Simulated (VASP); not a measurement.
# ScIr (P4mm) in VASP: a series of runs

Runs on ScIr. Level: PBEsol. Tasks: single point.

All numbers are computed with VASP 6.6.1; they aren't measurements. Logs are shortened: lines on timing, memory, paths and dates and some standing lists are left out, and cuts for length are marked.

## 1. The cell of the first run

Symmetry: P4mm, No. 99, tetragonal system. The conventional cell has a = 3.206 Å, b = 3.206 Å, c = 3.206 Å, α = 90.00°, β = 90.00°, γ = 90.00°. Sc (site symmetry 4mm) has 8 Ir at 2.61 to 2.97 Å and 6 Sc at 3.21 Å within 3.4 Å. Ir (site symmetry 4mm) has 8 Sc at 2.61 to 2.97 Å and 6 Ir at 3.21 Å within 3.4 Å.

## 2. Single point, PBEsol (all Ir atoms moved +0.312 Å, as atom 2 along Cartesian [1 0 0])

The input, INCAR:

```
SYSTEM = ScIr
PREC = Accurate ; ENCUT = 520
EDIFF = 1E-6 ; ISMEAR = 0
SIGMA = 0.15 ; LREAL = .False.
LASPH = .True. ; NELM = 80
ALGO = Fast ; ISIF = 2
LWAVE = .False. ; LCHARG = .False.
GGA = PS ; NBANDS = 17
```

The input, KPOINTS:

```
regular mesh
0
Gamma
  14 14 14
  0 0 0
```

The input, POSCAR:

```
ScIr
1.0
    3.2060000000      0.0000000000      0.0000000000
    0.0000000000      3.2060000000      0.0000000000
    0.0000000000      0.0000000000      3.2060000000
Sc Ir
1 1
Direct
    0.5000000000      0.5000000000      0.5000000000
    0.0974734872      0.0000000000      0.0000000000
```

Potentials or basis: VASP PAW PBE potentials, release 64 (Sc_sv, Ir).

Started as:

```sh
cat potpaw_PBE.64/Sc_sv/POTCAR potpaw_PBE.64/Ir/POTCAR > POTCAR
mpirun -np 1 vasp_std > vasp.out
```

OUTCAR:

```text
SYSTEM = ScIr
   PREC = Accurate
   ENCUT = 520
   EDIFF = 1E-6
   ISMEAR = 0
   LREAL = .False.
   LASPH = .True.
   NELM = 80
   ISIF = 2
   GGA = PS

 ion  position               nearest neighbor table
   1  0.500  0.500  0.500-   2 2.61   2 2.61   2 2.61   2 2.61   2 2.97   2 2.97   2 2.97   2 2.97

   2  0.097  0.000  0.000-   1 2.61   1 2.61   1 2.61   1 2.61   1 2.97   1 2.97   1 2.97   1 2.97

  LATTYP: Found a simple cubic cell.
 ALAT       =     3.2060000000

  Lattice vectors:

 A1 = (   3.2060000000,   0.0000000000,   0.0000000000)
 A2 = (   0.0000000000,   3.2060000000,   0.0000000000)
 A3 = (   0.0000000000,   0.0000000000,   3.2060000000)

Analysis of symmetry for initial positions (statically):
=====================================================================
 Subroutine PRICEL returns:
 Original cell was already a primitive cell.

 Routine SETGRP: Setting up the symmetry group for a
 simple cubic supercell.

 Subroutine GETGRP returns: Found  8 space group operations
 (whereof  8 operations were pure point group operations)
 out of a pool of 48 trial point group operations.

The static configuration has the point symmetry C_4v.

Analysis of symmetry for dynamics (positions and initial velocities):
=====================================================================
 Subroutine PRICEL returns:
 Original cell was already a primitive cell.

 Routine SETGRP: Setting up the symmetry group for a
 simple cubic supercell.

 Subroutine GETGRP returns: Found  8 space group operations
 (whereof  8 operations were pure point group operations)
 out of a pool of 48 trial point group operations.

The dynamic configuration has the point symmetry C_4v.

 Subroutine INISYM returns: Found  8 space group operations
 (whereof  8 operations are pure point group operations),
 and found     1 'primitive' translations

----------------------------------------------------------------------------------------

                                     Primitive cell

  volume of cell :      32.9527

  direct lattice vectors                    reciprocal lattice vectors
     3.206000000  0.000000000  0.000000000     0.311915159  0.000000000  0.000000000
     0.000000000  3.206000000  0.000000000     0.000000000  0.311915159  0.000000000
     0.000000000  0.000000000  3.206000000     0.000000000  0.000000000  0.311915159

  length of vectors
     3.206000000  3.206000000  3.206000000     0.311915159  0.311915159  0.311915159

  position of ions in fractional coordinates (direct lattice)
     0.500000000  0.500000000  0.500000000
     0.097473487  0.000000000  0.000000000

  ion indices of the primitive-cell ions
   primitive index   ion index
                 1           1
                 2           2

----------------------------------------------------------------------------------------

 KPOINTS: regular mesh

Automatic generation of k-mesh.
 Grid dimensions read from file:
 generate k-points for:   14   14   14

 Generating k-lattice:

  Cartesian coordinates                     Fractional coordinates (reciprocal lattice)
     0.022279654  0.000000000  0.000000000     0.071428571  0.000000000  0.000000000
     0.000000000  0.022279654  0.000000000     0.000000000  0.071428571  0.000000000
     0.000000000  0.000000000  0.022279654     0.000000000  0.000000000  0.071428571

  Length of vectors
     0.022279654  0.022279654  0.022279654

  Shift w.r.t. Gamma in fractional coordinates (k-lattice)
     0.000000000  0.000000000  0.000000000

 Subroutine IBZKPT returns following result:
 ===========================================

 Found    288 irreducible k-points:

 Following reciprocal coordinates:
            Coordinates               Weight
  0.000000  0.000000  0.000000      1.000000
  0.071429  0.000000  0.000000      2.000000
  0.000000  0.071429  0.000000      4.000000
  0.142857  0.000000  0.000000      2.000000
  0.000000  0.142857  0.000000      4.000000
  0.214286  0.000000  0.000000      2.000000
[... 16 lines left out ...]
  0.071429  0.000000  0.214286      8.000000
  0.285714  0.071429  0.000000      8.000000
 [... further k-points ...]
   k-points           NKPTS =    288   k-points in BZ     NKDIM =    288   number of bands    NBANDS=     17
   number of dos      NEDOS =    301   number of ions     NIONS =      2
   total plane-waves  NPLWV =  13824
   dimension x,y,z NGX =    24 NGY =   24 NGZ =   24
   dimension x,y,z NGXF=    48 NGYF=   48 NGZF=   48
   ions per type =               1   1
   NGX,Y,Z   is equivalent  to a cutoff of  12.45, 12.45, 12.45 a.u.
   NGXF,Y,Z  is equivalent  to a cutoff of  24.89, 24.89, 24.89 a.u.
 SYSTEM =  ScIr
   PREC   = accura    normal or accurate (medium, high low for compatibility)
   ISTART =      0    job   : 0-new  1-cont  2-samecut
   ICHARG =      2    charge: 1-file 2-atom 10-const
   ISPIN  =      1    spin polarized calculation?
   LNONCOLLINEAR =      F non collinear calculations
   LSORBIT =      F    spin-orbit coupling
   LASPH  =      T    aspherical Exc in radial PAW
   ENCUT  =  520.0 eV  38.22 Ry    6.18 a.u.   5.96  5.96  5.96*2*pi/ulx,y,z
   NELM   =     80;   NELMIN=  2; NELMDL= -5     # of ELM steps
   EDIFF  = 0.1E-05   stopping-criterion for ELM
   LREAL  =      F    real-space projection
   EDIFFG = 0.1E-04   stopping-criterion for IOM
   NSW    =      0    number of steps for IOM
   IBRION =     -1    ionic relax: 0-MD 1-quasi-New 2-CG
   NFREE  =      0    steps in history (QN), initial steepest desc. (CG)
   ISIF   =      2    stress and relaxation
   ISYM   =      2    0-nonsym 1-usesym 2-fastsym
   POTIM  = 0.5000    time-step for ionic-motion
   TEBEG  =    0.0;   TEEND  =   0.0 temperature during run
   PSTRESS=    0.0 pullay stress
   NELECT =      20.0000    total number of electrons
   NUPDOWN=      -1.0000    fix difference up-down
   EMIN   =  10.00;   EMAX   =-10.00  energy-range for DOS
   EFERMI =   0.00;   METHOD = LEGACY
   ISMEAR =     0;   SIGMA  =   0.15  broadening in eV -4-tet -1-fermi 0-gaus
   EFERMI_NEDOS =   21; number of points for ismear=-14 and -15
   IALGO  =     68    algorithm
   IMIX   =      4    mixing-type and parameters
     AMIX     =   0.40;   BMIX     =  1.00
     AMIX_MAG =   1.60;   BMIX_MAG =  1.00
  volume/ion in A,a.u.               =      16.48       111.19
  Fermi-wavevector in a.u.,A,eV,Ry     =   1.386079  2.619309 26.139716  1.921215
  Thomas-Fermi vector in A             =   2.510429
   LORBIT       =      0    0 simple, 1 ext, 2 COOP (PROOUT), +10 PAW based schemes
   GGA     = PS    functional components
   LHFCALC =     F    Hartree Fock is set to
   AEXX    =    0.0000 exact exchange contribution
   IVDW    =     0    specifies the selected vdW correction
   LEPSILON=     F    determine dielectric tensor
   LRPA    =     F    only Hartree local field effects (RPA)
 non-spin polarized calculation
 RMM-DIIS sequential band-by-band and
 Gauss-broadening in eV      SIGMA  =   0.15
  energy-cutoff  :      520.00
  volume of cell :       32.95
 maximum number of plane-waves:       912
 NGX is ok and might be reduce to    24
   NGX = 11   NGY = 11   NGZ = 11

 number of electron      20.0000007 magnetization

 Free energy of the ion-electron system (eV)
  ---------------------------------------------------
  ext. energy  EPLUGINS =         0.00000000
  ---------------------------------------------------
  free energy    TOTEN  =       -18.15949539 eV

  energy without entropy =      -18.15006064  energy(sigma->0) =      -18.15477801

 E-fermi :   7.0834     XC(G=0): -12.4506

 val. band max:        7.0786625437   @ k =   0.2857   0.5000   0.4286
 cond. band min:       7.0853707055   @ k =   0.2143   0.5000   0.4286
 fundamental gap:      0.0067081618
 Fermi energy:         7.0834349251

 k-point     1 :       0.0000    0.0000    0.0000
  band No.  band energies     occupation
      1     -41.6645      2.00000
      2     -20.3338      2.00000
      3     -20.3017      2.00000
      4     -20.3017      2.00000
      5      -0.7791      2.00000
      6       2.0221      2.00000
[... 9 lines left out ...]
     16      15.4618      0.00000
     17      15.4621      0.00000

 k-point     2 :       0.0714    0.0000    0.0000
  band No.  band energies     occupation
      1     -41.6629      2.00000
      2     -20.3497      2.00000
      3     -20.3011      2.00000
      4     -20.3011      2.00000
      5      -0.6776      2.00000
      6       2.0591      2.00000
[... 9 lines left out ...]
     16      15.8003      0.00000
     17      15.8027      0.00000

 k-point     3 :       0.0000    0.0714    0.0000
  band No.  band energies     occupation
      1     -41.6629      2.00000
      2     -20.3328      2.00000
      3     -20.3179      2.00000
      4     -20.3014      2.00000
      5      -0.6761      2.00000
      6       2.0886      2.00000
[... 9 lines left out ...]
     16      15.0509      0.00000
     17      15.8493      0.00000

 k-point     4 :       0.1429    0.0000    0.0000
  band No.  band energies     occupation
      1     -41.6586      2.00000
      2     -20.3939      2.00000
      3     -20.2992      2.00000
      4     -20.2992      2.00000
      5      -0.3818      2.00000
      6       2.1668      2.00000
[... 9 lines left out ...]
     16      14.9950      0.00000
     17      16.6603      0.00000
[... 343 lines left out ...]
      1     -41.6504      2.00000
      2     -20.4273      2.00000
      3     -20.3240      2.00000
      4     -20.3139      2.00000
      5       0.1822      2.00000
      6       2.5624      2.00000
[... 9 lines left out ...]
     16      13.3092      0.00000
     17      17.9488      0.00000

 k-point    23 :       0.0714    0.0000    0.2143
  band No.  band energies     occupation
      1     -41.6504      2.00000
      2     -20.4272      2.00000
      3     -20.3395      2.00000
      4     -20.2982      2.00000
      5       0.1825      2.00000
      6       2.5211      2.00000
[... 9 lines left out ...]
     16      13.3392      0.00000
     17      17.3862      0.00000

 k-point    24 :       0.2857    0.0714    0.0000
  band No.  band energies     occupation
      1     -41.6439      2.00000
      2     -20.5240      2.00000
      3     -20.3078      2.00000
      4     -20.2925      2.00000
      5       0.7379      2.00000
      6       2.5883      2.00000
[... 9 lines left out ...]
     16      13.0721      0.00000
     17      18.6279      0.00000

 [... further k-points ...]

------------------------ aborting loop because EDIFF is reached ----------------------------------------

  FORCE on cell =-STRESS in cart. coord.  units (eV):
  Direction    XX          YY          ZZ          XY          YZ          ZX
  --------------------------------------------------------------------------------------
  -------------------------------------------------------------------------------------
  Total       -0.2278889      0.9331323      0.9331323      0.0000000      0.0000000     -0.0000000
  in kB      -11.0800882     45.3694218     45.3694218      0.0000000      0.0000000     -0.0000000
  external PRESSURE =      26.5529185 kB  Pullay stress =       0.0000000 kB

 VOLUME and BASIS-vectors are now :
 -----------------------------------------------------------------------------
  energy-cutoff  :      520.00
  volume of cell :       32.95
      direct lattice vectors                 reciprocal lattice vectors
     3.206000000  0.000000000  0.000000000     0.311915159  0.000000000  0.000000000
     0.000000000  3.206000000  0.000000000     0.000000000  0.311915159  0.000000000
     0.000000000  0.000000000  3.206000000     0.000000000  0.000000000  0.311915159

 POSITION                                       TOTAL-FORCE (eV/Angst)
 -----------------------------------------------------------------------------------
      1.60300      1.60300      1.60300         1.884409      0.000000     -0.000000
      0.31250      0.00000      0.00000        -1.884409     -0.000000      0.000000
 -----------------------------------------------------------------------------------
    total drift:                               -0.003470      0.000000     -0.000000

  FREE ENERGIE OF THE ION-ELECTRON SYSTEM (eV)
  ---------------------------------------------------
  free  energy   TOTEN  =       -18.1594953905 eV

  energy  without entropy=      -18.1500606367  energy(sigma->0) =      -18.15477801
```

It took 48 s on 1 thread of Intel Xeon 6975P-C (Granite Rapids), shared host; peak memory 0.28 GiB.

What came out:

```
Free energy            : -18.1595 eV
Pressure               : 2.7 GPa
Largest force          : 1.884 eV/Å
Band gap on the k mesh : zero (bands 10 and 11 overlap by 0.43 eV)
```

Forces in eV/Å, atoms in the order of the input:
```
Sc   1.884  0.000  0.000
Ir  -1.884  0.000  0.000
```

Stress tensor (GPa, compression positive):
```
-1.11  0.00  0.00
 0.00  4.54  0.00
 0.00  0.00  4.54
```

Caveat: the cell differs from its parent crystal (all Ir atoms moved +0.312 Å, as atom 2 along Cartesian [1 0 0]); the stress differs along the axes, from -1 to 5 GPa; the PAW data sets were made with another functional, which shifts forces and pressure a little; spin-orbit coupling is left out, which moves the levels of the heavy elements.

## 3. Single point, PBEsol (all Ir atoms moved +0.188 Å, as atom 2 along Cartesian [1 0 0])

The input, INCAR:

```
PREC     = Accurate       # precision mode
ENCUT    = 520            # plane-wave cutoff, eV
EDIFF    = 1E-6           # SCF threshold, eV
ISMEAR   = 0              # smearing method
SIGMA    = 0.15           # smearing width, eV
LREAL    = False          # projectors in reciprocal space
LASPH    = True           # aspherical terms in the spheres
NELM     = 80             # most SCF steps
ALGO     = Fast           # electronic algorithm
ISIF     = 2              # what is computed and relaxed
LWAVE    = False          # write WAVECAR
LCHARG   = False          # write CHGCAR
GGA      = PS             # functional
NBANDS   = 17             # bands
```

The input, KPOINTS:

```
regular mesh
0
Gamma
  14 14 14
```

Changes to POSCAR since step 2:

```diff
@@ -9,2 +9,2 @@
     0.5000000000      0.5000000000      0.5000000000
-    0.0974734872      0.0000000000      0.0000000000
+    0.0584840923      0.0000000000      0.0000000000
```

Potentials or basis: VASP PAW PBE potentials, release 64 (Sc_sv, Ir).

Started as:

```sh
cat potpaw_PBE.64/Sc_sv/POTCAR potpaw_PBE.64/Ir/POTCAR > POTCAR
mpirun -np 1 vasp_std > vasp.out
```

It took 52 s on 1 thread of Intel Xeon 6975P-C (Granite Rapids), shared host; peak memory 0.28 GiB.

Results (log left out):

```yaml
Free_energy: -18.3460 eV
Pressure: -0.6 GPa
Largest_force: 1.107 eV/Å
Band_gap_on_the_k_mesh: zero (bands 10 and 11 overlap by 0.50 eV)
```

Forces on the atoms (eV/Å):
```
Sc   1.107  0.000  0.000
Ir  -1.107  0.000  0.000
```

Stress tensor (GPa, compression positive):
```
-2.01  0.00  0.00
 0.00  0.08  0.00
 0.00  0.00  0.08
```

Levels at points of the mesh, in eV from the Fermi level:
| k point | band 7 | band 8 | band 9 | band 10 | band 11 | band 12 | band 13 | band 14 |
| --- | --- | --- | --- | --- | --- | --- | --- | --- |
| (0.00, 0.00, 0.00) | -4.87 | -1.91 | -1.77 | -1.77 | 2.02 | 2.40 | 4.31 | 4.31 |
| (0.50, 0.00, 0.00) | -3.00 | -2.24 | -2.24 | -1.36 | 0.37 | 0.38 | 1.74 | 1.74 |
| (0.00, 0.50, 0.00) | -3.02 | -2.44 | -2.32 | -1.35 | 0.40 | 0.51 | 1.90 | 1.94 |
| (0.50, 0.50, 0.00) | -3.21 | -3.20 | -0.28 | 0.24 | 0.79 | 1.02 | 3.02 | 4.40 |
| (0.00, 0.50, 0.50) | -3.09 | -3.09 | -0.27 | 0.23 | 0.86 | 0.86 | 2.72 | 4.38 |
| (0.50, 0.50, 0.50) | -3.61 | -1.06 | -1.01 | -1.01 | -0.19 | -0.19 | 4.43 | 4.49 |

Caveat: the cell differs from its parent crystal (all Ir atoms moved +0.188 Å, as atom 2 along Cartesian [1 0 0]); the PAW data sets were made with another functional, which shifts forces and pressure a little; spin-orbit coupling is left out, which moves the levels of the heavy elements.

The gap in the log of VASP goes by the Fermi energy; the results here count the filled bands.